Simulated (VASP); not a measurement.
# Dynamics of ZnInGaO4 at finite temperature, part 3 of 3

Wanted: temperature, pressure and structure of ZnInGaO4 along a short trajectory. The start is a computed cell from the Materials Project.

VASP 6.6.1; LDA; plane waves and PAW (In, Ga, Zn, O).

So far. Step 2 (Relax the host): The run ended after 9 ionic steps, 0.144 eV below its first step, once forces and stress met EDIFFG = -0.02. Step 3 (Relax the host again, on a new basis): The start already met the threshold, so nothing moved.

## Step 4: Molecular dynamics (continued)

Parts of OUTCAR (step 4):

```text
 Found      1 irreducible k-points:

   k-points           NKPTS =      1   k-points in BZ     NKDIM =      1   number of bands    NBANDS=    104

   dimension x,y,z NGX =    40 NGY =   80 NGZ =   80
   dimension x,y,z NGXF=    80 NGYF=  160 NGZF=  160

   ENCUT  =  340.0 eV  24.99 Ry    5.00 a.u.  13.14 26.27 26.27*2*pi/ulx,y,z

   NELECT =     168.0000    total number of electrons

 E-fermi :   3.3031

 k-point     1 :       0.0000    0.0000    0.0000
  band No.  band energies     occupation
    ...
     80       2.1943      2.00000
     81       2.4034      2.00000
     82       2.4982      2.00000
     83       2.8054      2.00000
     84       2.8199      2.00000
     85       3.7745      0.00000
     86       6.9189      0.00000
     87       7.5327      0.00000
     88       7.6211      0.00000
     89       7.6565      0.00000
    ...

  Total      -26.9761498    -28.8586294    -44.9379727      0.8500711     -1.2618215      0.7920826
  in kB     -133.9389609   -143.2856381   -223.1209947      4.2206778     -6.2650552      3.9327599
  external PRESSURE =    -166.7818646 kB  Pullay stress =       0.0000000 kB

  energy-cutoff  :      340.00
  volume of cell :      322.69
      direct lattice vectors                 reciprocal lattice vectors
     1.652622818  0.954142229  8.526789023     0.302549375  0.174676963  0.039092480
    -3.305245635  1.908284457 17.053578045    -0.151274687  0.087338481  0.019546240
     0.000000000 -3.816568915 17.053578045     0.000000000 -0.174676963  0.019546240

 POSITION                                       TOTAL-FORCE (eV/Angst)
 -----------------------------------------------------------------------------------
     -3.26202     -1.87202     34.25117        -0.474425     -1.702729     -0.031975
     -3.17288     -0.08584     25.63601        -0.349904      1.598847      0.257880
     -0.02253      1.89293     17.04159         0.716990     -0.884539     -0.073619
     -1.56509     -1.00045     17.12543        -1.018260      0.261339      0.969640
     -0.02922      0.02384     20.13371         0.493399     -0.327705      0.366271
     -0.02084     -1.84118     28.65353         0.190705     -0.463952     -0.065675
     -1.74715      1.00812     28.64996         1.005345      0.208548      0.391274
     -1.61023     -1.00626     37.16962        -0.812948      1.296981      1.966349
     -0.16111      0.09743      5.63672         0.839231     -0.376192      0.241364
      0.07813     -1.86629     14.17695        -0.756815     -0.052323     -0.453651
     -1.82527      0.94073     14.16411         0.349703     -0.355938     -0.901688
     -1.68678     -0.97058     22.50126        -0.220632      0.694117      0.783845
     -0.04926     -0.07911     22.10058         0.861179      0.739636     -0.277091
     -0.08223     -1.87282     30.61979        -0.488617     -0.616783     -0.304579
     -1.67120      1.06619     30.64743        -0.177356     -0.235896     -0.395659
     -1.76177     -0.90860     39.20263         0.241261     -0.077902     -0.734404
     -0.01221      0.04065      3.01553         0.079980      0.443927      0.055720
      0.00397     -1.86001     11.67564        -0.754814     -1.209357     -0.091284
     -1.62442      0.96452     11.73552        -0.118979     -0.032181      0.215231
     -1.70982     -0.88608     20.22916        -0.105634     -0.502849     -0.155412
     -0.02911      0.02757     18.21999         0.196940     -0.207681      0.058241
     -0.02418     -2.03850     26.70579        -0.160108      1.003973      0.671127
     -1.62912      0.94902     26.73807         0.162615     -0.116716     -0.138623
     -1.53969     -0.95931     35.32324        -0.254165     -0.139342     -1.284362
     -0.00982     -0.09498      7.57258         0.067597      0.638939     -0.186719
      0.06200     -1.90746     16.16185         0.805372     -0.382330     -0.946655
     -1.74493      0.81600     16.04033         0.491262      1.507697      0.359771
     -1.49604     -0.94422     24.53898        -0.819994     -0.703032     -0.320133
 -----------------------------------------------------------------------------------
    total drift:                               -0.011074      0.006556     -0.024816

  FREE ENERGIE OF THE ION-ELECTRON SYSTEM (eV)
  ---------------------------------------------------
  free  energy   TOTEN  =      -170.6501982386 eV

  energy  without entropy=     -170.6501982134  energy(sigma->0) =     -170.65019823

[... 3 further parts left out ...]
```

The trajectory, sampled:

```csv
time (fs),T (K),potential (meV/atom)
1.0,301,0.0
18.0,130,21.9
34.0,190,18.0
51.0,165,26.0
67.0,163,29.6
84.0,211,28.1
101.0,263,27.3
117.0,331,24.9
134.0,223,42.3
150.0,323,35.0
167.0,313,40.5
184.0,309,45.0
200.0,344,42.8
217.0,432,31.7
233.0,306,41.8
250.0,297,38.1
```

Mean square displacement at the end: In 0.013 Å², Ga 0.0060 Å², Zn 0.026 Å², O 0.013 Å².

Positions (Å) and forces (eV/Å) at 250.0 fs:

```xyz
28
Lattice="1.653 0.954 8.527 -3.305 1.908 17.054 0.000 -3.817 17.054" Properties=species:S:1:pos:R:3:forces:R:3 pbc="T T T"
In   -3.262   -1.872   34.251   -0.474   -1.703   -0.032
In   -3.173   -0.086   25.636   -0.350    1.599    0.258
In   -0.023    1.893   17.042    0.717   -0.885   -0.074
In   -1.565   -1.000   17.125   -1.018    0.261    0.970
Ga   -0.029    0.024   20.134    0.493   -0.328    0.366
Ga   -0.021   -1.841   28.654    0.191   -0.464   -0.066
Ga   -1.747    1.008   28.650    1.005    0.209    0.391
Ga   -1.610   -1.006   37.170   -0.813    1.297    1.966
Zn   -0.161    0.097    5.637    0.839   -0.376    0.241
Zn    0.078   -1.866   14.177   -0.757   -0.052   -0.454
Zn   -1.825    0.941   14.164    0.350   -0.356   -0.902
Zn   -1.687   -0.971   22.501   -0.221    0.694    0.784
O    -0.049   -0.079   22.101    0.861    0.740   -0.277
O    -0.082   -1.873   30.620   -0.489   -0.617   -0.305
O    -1.671    1.066   30.647   -0.177   -0.236   -0.396
O    -1.762   -0.909   39.203    0.241   -0.078   -0.734
O    -0.012    0.041    3.016    0.080    0.444    0.056
O     0.004   -1.860   11.676   -0.755   -1.209   -0.091
O    -1.624    0.965   11.736   -0.119   -0.032    0.215
O    -1.710   -0.886   20.229   -0.106   -0.503   -0.155
O    -0.029    0.028   18.220    0.197   -0.208    0.058
O    -0.024   -2.038   26.706   -0.160    1.004    0.671
O    -1.629    0.949   26.738    0.163   -0.117   -0.139
O    -1.540   -0.959   35.323   -0.254   -0.139   -1.284
O    -0.010   -0.095    7.573    0.068    0.639   -0.187
O     0.062   -1.907   16.162    0.805   -0.382   -0.947
O    -1.745    0.816   16.040    0.491    1.508    0.360
O    -1.496   -0.944   24.539   -0.820   -0.703   -0.320
```

This step gave:

| Property | Result |
| --- | --- |
| electronic cycles | 1017 |
| electrons | 168 |
| mean temperature over the second half | 319.8 K |
| mean potential energy over the second half | -6.093 eV/atom |

Second half of the stage. The pair distribution g(r) by r; read off at these points:

| r (Å) | O-O | O-In | O-Ga | In-In | In-Ga | Ga-Ga |
| --- | --- | --- | --- | --- | --- | --- |
| 0.04 | 0 | 0 | 0 | 0 | 0 | 0 |
| 0.30 | 0 | 0 | 0 | 0 | 0 | 0 |
| 0.56 | 0 | 0 | 0 | 0 | 0 | 0 |
| 0.73 | 0 | 0 | 0 | 0 | 0 | 0 |
| 0.99 | 0 | 0 | 0 | 0 | 0 | 0 |
| 1.24 | 0 | 0 | 0 | 0 | 0 | 0 |
| 1.50 | 0 | 0 | 0 | 0 | 0 | 0 |
| 1.67 | 0 | 0 | 0 | 0 | 0 | 0 |
| 1.93 | 0 | 0 | 17.0 | 0 | 0 | 0 |
| 2.19 | 0 | 11.3 | 0 | 0 | 0 | 0 |
| 2.44 | 0.037 | 0.196 | 0 | 0 | 0 | 0 |
| 2.61 | 1.85 | 0.128 | 0 | 0 | 0 | 0 |
| 2.87 | 2.54 | 0.089 | 0 | 0 | 0 | 0 |
| 3.13 | 2.04 | 0.314 | 0 | 1.08 | 0 | 0 |
| 3.30 | 3.71 | 0.296 | 0 | 16.8 | 0.269 | 22.7 |
| 3.39 | 2.67 | 0.23 | 0 | 12.4 | 0.97 | 10.0 |
| 3.56 | 0.087 | 0.428 | 0.116 | 0 | 4.02 | 0 |
| 3.81 | 0.251 | 0.865 | 7.01 | 0 | 0.282 | 0 |
| 4.07 | 0.225 | 1.54 | 0.088 | 0 | 0 | 0 |
| 4.33 | 1.71 | 0.656 | 0.031 | 0 | 0 | 0 |
| 4.50 | 1.06 | 1.46 | 1.05 | 0 | 0 | 0 |
| 4.76 | 0.21 | 1.02 | 0.866 | 0 | 1.19 | 0 |
| 5.01 | 0.957 | 1.27 | 1.52 | 0 | 0.465 | 0 |
| 5.10 | 1.12 | 1.87 | 1.23 | 0 | 0 | 0 |
| 5.27 | 0.64 | 1.67 | 0 | 0 | 0 | 0 |
| 5.44 | 1.78 | 0.395 | 0.277 | 0 | 0.632 | 0 |
| 5.70 | 1.65 | 0.365 | 0.468 | 2.56 | 0.612 | 3.64 |
| 5.96 | 0.254 | 0.251 | 1.12 | 0 | 2.51 | 0 |

Beyond half the shortest lattice vector, 3.3 Å, g(r) counts periodic images.

From every step, with the plain mean of all displacements taken off; figures from the saved frames alone differ a little. Mean square displacement against time:

```
time (fs)  In (Å²)  Ga (Å²)  Zn (Å²)   O (Å²)
       10   6.0e-4  0.00120  0.00145  0.00325
       20  0.00195  0.00335  0.00505  0.00685
       30   0.0039   0.0049   0.0097   0.0073
       40   0.0059   0.0065   0.0141    0.009
       50  0.00773  0.00857   0.0172   0.0108
       60   0.0093   0.0102   0.0185   0.0131
       70   0.0106  0.00995   0.0183   0.0159
       80   0.0118   0.0081   0.0176   0.0171
       90    0.013   0.0059   0.0172   0.0158
      100   0.0139  0.00397   0.0169   0.0121
      110   0.0146  0.00275   0.0158   0.0101
      120   0.0158  0.00325   0.0146   0.0134
      130   0.0171   0.0054   0.0142   0.0168
      140   0.0177   0.0072   0.0151   0.0144
      150    0.018   0.0076   0.0162   0.0146
      160   0.0176  0.00725   0.0166   0.0175
      170   0.0168  0.00625   0.0171   0.0177
      180   0.0159   0.0052    0.018   0.0188
      190   0.0145   0.0047   0.0177   0.0194
      200   0.0132  0.00487   0.0161   0.0183
      210   0.0123   0.0052   0.0151   0.0159
      220   0.0115  0.00555   0.0164   0.0144
      230   0.0117   0.0058   0.0197   0.0164
      240   0.0128   0.0061    0.023    0.016
```

## Step 5: Summary of results

| Item | Value |
| --- | --- |
| stage 1 (nhc, 300 to 300 K) | mean temperature over the second half 320 K |

**Reading.** Over the second half of the last stage the temperature averages 320 K, against a target of 300 K at its end. The stage lasts 249 fs, and over its second half the mean square displacements average 0.015 Å² for In, 0.0059 Å² for Ga, 0.017 Å² for Zn and 0.017 Å² for O. The run is short and the cell small, so averages carry sampling noise and a crystal can overheat past its melting point. Pair distances beyond half the cell's width count periodic images.

Measured cost of the runs behind these results (VASP, LDA, ZnInGaO4), all on 4 MPI ranks of Intel Xeon Platinum 8259CL at 2.50GHz (Skylake/Cascade Lake), shared host:

| run | atoms | k-mesh | cutoff | runs | wall time |
| --- | --- | --- | --- | --- | --- |
| cell relaxation | 7 | 7×7×7 | 520 eV | 2 | 4.1 to 16 min each |
| dynamics of 250 steps | 28 | 1×1×1 | 340 eV | 1 | 40 min |

[Lines on the potential files, build, host, timing and source positions are cut from VASP's logs without a mark.]

[Logs are printed without paths, hosts, clocks, repeated set-up lines and the standing remarks that a program may print on its own settings, such as how far it seeks lower states.]

[Hosts, paths, dates, database ids (printed as entryN), source tags and the programs' standing remarks are cut or masked in the printed files.]

[Runs that stopped without an error message from VASP are left out.]
